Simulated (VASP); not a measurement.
# TaRh3 (P1) in VASP: further runs, part 2 of 2

VASP 6.6.1.

## (4) Single point, PBEsol+D4

This run uses another cell than the first one, of 14.16 Å³/atom.

The input, INCAR:

```
SYSTEM = TaRh3
  ALGO = Normal
  EDIFF = 1E-6
  ENCUT = 400
  GGA = PS
  GGA_COMPAT = .False.
  ISIF = 2
  ISMEAR = -1
  IVDW = 13
  LASPH = .True.
  LCHARG = .False.
  LREAL = .False.
  LWAVE = .False.
  NBANDS = 66
  NELM = 120
  PREC = Accurate
  SIGMA = 0.1
```

The input, KPOINTS:

```
k-points
0
Gamma
  1 2 2
  0 0 0
```

The input, POSCAR:

```
TaRh3
1.0
    7.6814010000      0.0000000000      0.0000000000
    0.0000000000      3.8407000000      0.0000000000
    0.0000000000      0.0000000000      3.8407000000
Ta Rh
2 6
Direct
   -0.0000372328     -0.0018645039     -0.0018199807
    0.5003786419     -0.0027987086     -0.0016080402
   -0.0005812742      0.4998974145      0.5026341552
    0.2502530463      0.0001515349      0.4974811883
    0.2514545198      0.5019181399     -0.0055127971
    0.4979590312      0.5036451688      0.5009782071
    0.7486347868      0.0031676517      0.4972236832
    0.7485354560      0.5067690786     -0.0005743745
```

Potentials or basis: VASP PAW PBE potentials, release 64 (Ta_pv, Rh_pv).

The run is started by

```bash
$ cat potpaw_PBE.64/Ta_pv/POTCAR potpaw_PBE.64/Rh_pv/POTCAR > POTCAR
$ mpirun -np 1 vasp_std > vasp.out
```

OUTCAR:

```text
SYSTEM = TaRh3
   EDIFF = 1E-6
   ENCUT = 400
   GGA = PS
   ISIF = 2
   ISMEAR = -1
   IVDW = 13
   LASPH = .True.
   LREAL = .False.
   NELM = 120
   PREC = Accurate

 ion  position               nearest neighbor table
   1  1.000  0.998  0.998-   3 2.70   8 2.70   3 2.71   5 2.71   4 2.72   4 2.72   7 2.72   3 2.72
                             7 2.73   3 2.73   5 2.73   8 2.75
   2  0.500  0.997  0.998-   8 2.68   6 2.69   5 2.70   7 2.70   6 2.71   7 2.71   4 2.71   4 2.72
                             5 2.72   6 2.73   8 2.73   6 2.74
   3  0.999  0.500  0.503-   1 2.70   5 2.70   1 2.71   7 2.71   8 2.71   4 2.72   4 2.72   1 2.72
                             7 2.73   8 2.73   1 2.73   5 2.75
   4  0.250  0.000  0.497-   6 2.69   5 2.70   5 2.71   6 2.71   2 2.71   1 2.72   2 2.72   5 2.72
                             1 2.72   3 2.72   3 2.72   5 2.73
   5  0.251  0.502  0.994-   6 2.68   2 2.70   4 2.70   3 2.70   4 2.71   1 2.71   6 2.71   4 2.72
                             2 2.72   4 2.73   1 2.73   3 2.75
   6  0.498  0.504  0.501-   5 2.68   2 2.69   4 2.69   2 2.71   4 2.71   5 2.71   8 2.71   7 2.72
                             7 2.72   8 2.72   2 2.73   2 2.74
   7  0.749  0.003  0.497-   8 2.70   2 2.70   2 2.71   3 2.71   8 2.71   6 2.72   8 2.72   1 2.72
                             6 2.72   1 2.73   3 2.73   8 2.73
   8  0.749  0.507  0.999-   2 2.68   7 2.70   1 2.70   7 2.71   3 2.71   6 2.71   7 2.72   6 2.72
                             3 2.73   7 2.73   2 2.73   1 2.75

  LATTYP: Found a simple tetragonal cell.
 ALAT       =     3.8407000000
 C/A-ratio  =     2.0000002604

  Lattice vectors:

 A1 = (   0.0000000000,   3.8407000000,   0.0000000000)
 A2 = (   0.0000000000,   0.0000000000,   3.8407000000)
 A3 = (   7.6814010000,   0.0000000000,   0.0000000000)

Analysis of symmetry for initial positions (statically):
=====================================================================
 Subroutine PRICEL returns:
 Original cell was already a primitive cell.

 Routine SETGRP: Setting up the symmetry group for a
 simple tetragonal supercell.

 Subroutine GETGRP returns: Found  1 space group operations
 (whereof  1 operations were pure point group operations)
 out of a pool of 16 trial point group operations.

The static configuration has the point symmetry C_1 .

Analysis of symmetry for dynamics (positions and initial velocities):
=====================================================================
 Subroutine PRICEL returns:
 Original cell was already a primitive cell.

 Routine SETGRP: Setting up the symmetry group for a
 simple tetragonal supercell.

 Subroutine GETGRP returns: Found  1 space group operations
 (whereof  1 operations were pure point group operations)
 out of a pool of 16 trial point group operations.

The dynamic configuration has the point symmetry C_1 .

 Subroutine INISYM returns: Found  1 space group operations
 (whereof  1 operations are pure point group operations),
 and found     1 'primitive' translations

----------------------------------------------------------------------------------------

                                     Primitive cell

  volume of cell :     113.3082

[... 52 lines left out ...]

 Found      4 irreducible k-points:

 Following reciprocal coordinates:
            Coordinates               Weight
  0.000000  0.000000  0.000000      1.000000
  0.000000  0.500000  0.000000      1.000000
  0.000000  0.000000  0.500000      1.000000
  0.000000  0.500000  0.500000      1.000000
   k-points           NKPTS =      4   k-points in BZ     NKDIM =      4   number of bands    NBANDS=     66
   number of dos      NEDOS =    301   number of ions     NIONS =      8
   total plane-waves  NPLWV =  39200
   dimension x,y,z NGX =    50 NGY =   28 NGZ =   28
   dimension x,y,z NGXF=   100 NGYF=   56 NGZF=   56
   ions per type =               2   6
   NGX,Y,Z   is equivalent  to a cutoff of  10.82, 12.12, 12.12 a.u.
   NGXF,Y,Z  is equivalent  to a cutoff of  21.64, 24.24, 24.24 a.u.
 SYSTEM =  TaRh3
   PREC   = accura    normal or accurate (medium, high low for compatibility)
   ISTART =      0    job   : 0-new  1-cont  2-samecut
   ICHARG =      2    charge: 1-file 2-atom 10-const
   ISPIN  =      1    spin polarized calculation?
   LNONCOLLINEAR =      F non collinear calculations
   LSORBIT =      F    spin-orbit coupling
   LASPH  =      T    aspherical Exc in radial PAW
   ENCUT  =  400.0 eV  29.40 Ry    5.42 a.u.  12.53  6.26  6.26*2*pi/ulx,y,z
   NELM   =    120;   NELMIN=  2; NELMDL= -5     # of ELM steps
   EDIFF  = 0.1E-05   stopping-criterion for ELM
   LREAL  =      F    real-space projection
   EDIFFG = 0.1E-04   stopping-criterion for IOM
   NSW    =      0    number of steps for IOM
   IBRION =     -1    ionic relax: 0-MD 1-quasi-New 2-CG
   NFREE  =      0    steps in history (QN), initial steepest desc. (CG)
   ISIF   =      2    stress and relaxation
   ISYM   =      2    0-nonsym 1-usesym 2-fastsym
   POTIM  = 0.5000    time-step for ionic-motion
   TEBEG  =    0.0;   TEEND  =   0.0 temperature during run
   PSTRESS=    0.0 pullay stress
   NELECT =     112.0000    total number of electrons
   NUPDOWN=      -1.0000    fix difference up-down
   EMIN   =  10.00;   EMAX   =-10.00  energy-range for DOS
   EFERMI =   0.00;   METHOD = LEGACY
   ISMEAR =    -1;   SIGMA  =   0.10  broadening in eV -4-tet -1-fermi 0-gaus
   EFERMI_NEDOS =   21; number of points for ismear=-14 and -15
   IALGO  =     38    algorithm
   IMIX   =      4    mixing-type and parameters
     AMIX     =   0.40;   BMIX     =  1.00
     AMIX_MAG =   1.60;   BMIX_MAG =  1.00
  volume/ion in A,a.u.               =      14.16        95.58
  Fermi-wavevector in a.u.,A,eV,Ry     =   1.630774  3.081716 36.183656  2.659424
  Thomas-Fermi vector in A             =   2.723020
   LORBIT       =      0    0 simple, 1 ext, 2 COOP (PROOUT), +10 PAW based schemes
   GGA     = PS    functional components
   LHFCALC =     F    Hartree Fock is set to
   AEXX    =    0.0000 exact exchange contribution
   IVDW    =    13    specifies the selected vdW correction
   LEPSILON=     F    determine dielectric tensor
   LRPA    =     F    only Hartree local field effects (RPA)
 non-spin polarized calculation
  energy-cutoff  :      400.00
  volume of cell :      113.31
 maximum number of plane-waves:      2088
 NGX is ok and might be reduce to    50
   NGX = 25   NGY = 13   NGZ = 13

 number of electron     112.0000047 magnetization

 Free energy of the ion-electron system (eV)
  ---------------------------------------------------
  ext. energy  EPLUGINS =         0.00000000
  ---------------------------------------------------
  free energy    TOTEN  =       -77.65044217 eV

  energy without entropy =      -77.19633132  energy(sigma->0) =      -77.42338675

 E-fermi :  11.2625     XC(G=0): -14.0254

 val. band max:       11.2573185645   @ k =   0.0000   0.0000   0.0000
 cond. band min:      11.3004558699   @ k =   0.0000   0.5000   0.5000
 fundamental gap:      0.0431373054
 Fermi energy:        11.2625453701

 k-point     1 :       0.0000    0.0000    0.0000
  band No.  band energies     occupation
      1     -35.9292      2.00000
      2     -35.9275      2.00000
      3     -35.9267      2.00000
      4     -35.8349      2.00000
      5     -35.8346      2.00000
      6     -35.7315      2.00000
[... 265 lines left out ...]
     65      13.4971      0.00000
     66      13.4996      0.00000

------------------------ aborting loop because EDIFF is reached ----------------------------------------

  DFT-D4 for vdW energy calculation

  Edisp (eV):   -3.26213

  FORCE on cell =-STRESS in cart. coord.  units (eV):
  Direction    XX          YY          ZZ          XY          YZ          ZX
  --------------------------------------------------------------------------------------
  -------------------------------------------------------------------------------------
  Total      -0.71703    -0.79245    -0.70612    -0.01588     0.02347    -0.05173
  in kB     -10.13880   -11.20531    -9.98454    -0.22458     0.33191    -0.73147
  external pressure =      -10.44 kB  Pullay stress =        0.00 kB

 VOLUME and BASIS-vectors are now :
 -----------------------------------------------------------------------------
  energy-cutoff  :      400.00
  volume of cell :      113.31
      direct lattice vectors                 reciprocal lattice vectors
     7.681401000  0.000000000  0.000000000     0.130184585  0.000000000  0.000000000
     0.000000000  3.840700000  0.000000000     0.000000000  0.260369204  0.000000000
     0.000000000  0.000000000  3.840700000     0.000000000  0.000000000  0.260369204

 POSITION                                       TOTAL-FORCE (eV/Angst)
 -----------------------------------------------------------------------------------
      7.68111      3.83354      3.83371         0.013294     -0.011743     -0.019247
      3.84361      3.82995      3.83452        -0.029183     -0.019230     -0.008800
      7.67694      1.91996      1.93047        -0.081631      0.068632     -0.043301
      1.92229      0.00058      1.91068        -0.096762      0.019648     -0.008081
      1.93152      1.92772      3.81953        -0.142395      0.029492      0.105339
      3.82502      1.93435      1.92411         0.150491     -0.023458     -0.017650
      5.75056      0.01217      1.90969         0.079073     -0.026186      0.040305
      5.74980      1.94635      3.83849         0.107112     -0.037156     -0.048565
 -----------------------------------------------------------------------------------
    total drift:                                0.000861      0.000002      0.000100

  FREE ENERGIE OF THE ION-ELECTRON SYSTEM (eV)
  ---------------------------------------------------
  free  energy   TOTEN  =       -80.9125710605 eV

  energy  without entropy=      -80.4584602108  energy(sigma->0) =      -80.68551564
```

It took 32 s on 1 thread of Intel Xeon Platinum 8488C (Sapphire Rapids), shared host; peak memory 0.19 GiB.

Results:

```
Free energy                : -80.9126 eV
Pressure                   : -1.0 GPa
Largest force              : 0.180 eV/Å
Band gap on the k mesh     : zero (bands 56 and 57 overlap by 1.20 eV)
Dispersion energy per atom : -0.408 eV
```

Forces on the atoms (eV/Å):
```
Ta   0.013 -0.012 -0.019
Ta  -0.029 -0.019 -0.009
Rh  -0.082  0.069 -0.043
Rh  -0.097  0.020 -0.008
Rh  -0.142  0.029  0.105
Rh   0.150 -0.023 -0.018
Rh   0.079 -0.026  0.040
Rh   0.107 -0.037 -0.049
```

Stress tensor (GPa, compression positive):
```
-1.01 -0.02 -0.07
-0.02 -1.12  0.03
-0.07  0.03 -1.00
```

Levels at points of the mesh, in eV from the Fermi level:
```
           k point  band 51  band 52  band 53  band 54  band 55  band 56  band 57  band 58  band 59  band 60
(0.00, 0.00, 0.00)    -1.08    -0.74    -0.01     0.05     0.06     0.47     0.47     0.47     0.47     0.90
(0.00, 0.50, 0.00)    -2.12    -2.00    -1.99    -1.85    -1.75    -1.58    -0.74     0.05     0.05     0.48
(0.00, 0.00, 0.50)    -2.13    -2.00    -1.99    -1.84    -1.75    -1.58    -0.74     0.05     0.05     0.47
(0.00, 0.50, 0.50)    -2.34    -1.75    -1.58    -0.01     0.04     0.04     0.06     0.16     0.16     0.16
```

Caveat: the k points lie up to 0.82 Å⁻¹ apart, too coarse for converged energies and pressures of a metal; the PAW data sets were made with another functional, which shifts forces and pressure a little; spin-orbit coupling is left out, which moves the levels of the heavy elements.

## (5) Overview

| cell | gap on the mesh (eV) | pressure (GPa) | largest force (eV/Å) |
| --- | --- | --- | --- |
| a = 7.636, b = 3.818, c = 3.818 Å, 8 atoms, atomic positions A | none | 4.7 | 0.62 |
| a = 7.639, b = 3.819, c = 3.819 Å, 8 atoms, atomic positions B | none | 4.2 | 0.39 |
| a = 7.681, b = 3.841, c = 3.841 Å, 8 atoms, atomic positions C | none | -1.0 | 0.18 |

Alike in all rows: task single point; level PBEsol+D4; potentials or basis VASP PAW PBE potentials, release 64 (Ta_pv, Rh_pv); no spin polarisation; k mesh 1 × 2 × 2; cutoff (eV) 400; smearing fermi-dirac 0.1 eV.

Caveats: all runs use coarse meshes; the PAW data sets were made with another functional, which shifts forces and pressure a little; spin-orbit coupling is left out, which moves the levels of the heavy elements.

Total energies depend on the potentials used, so only differences within one code and one set of settings carry meaning.

The gap in the log of VASP goes by the Fermi energy; the results here count the filled bands.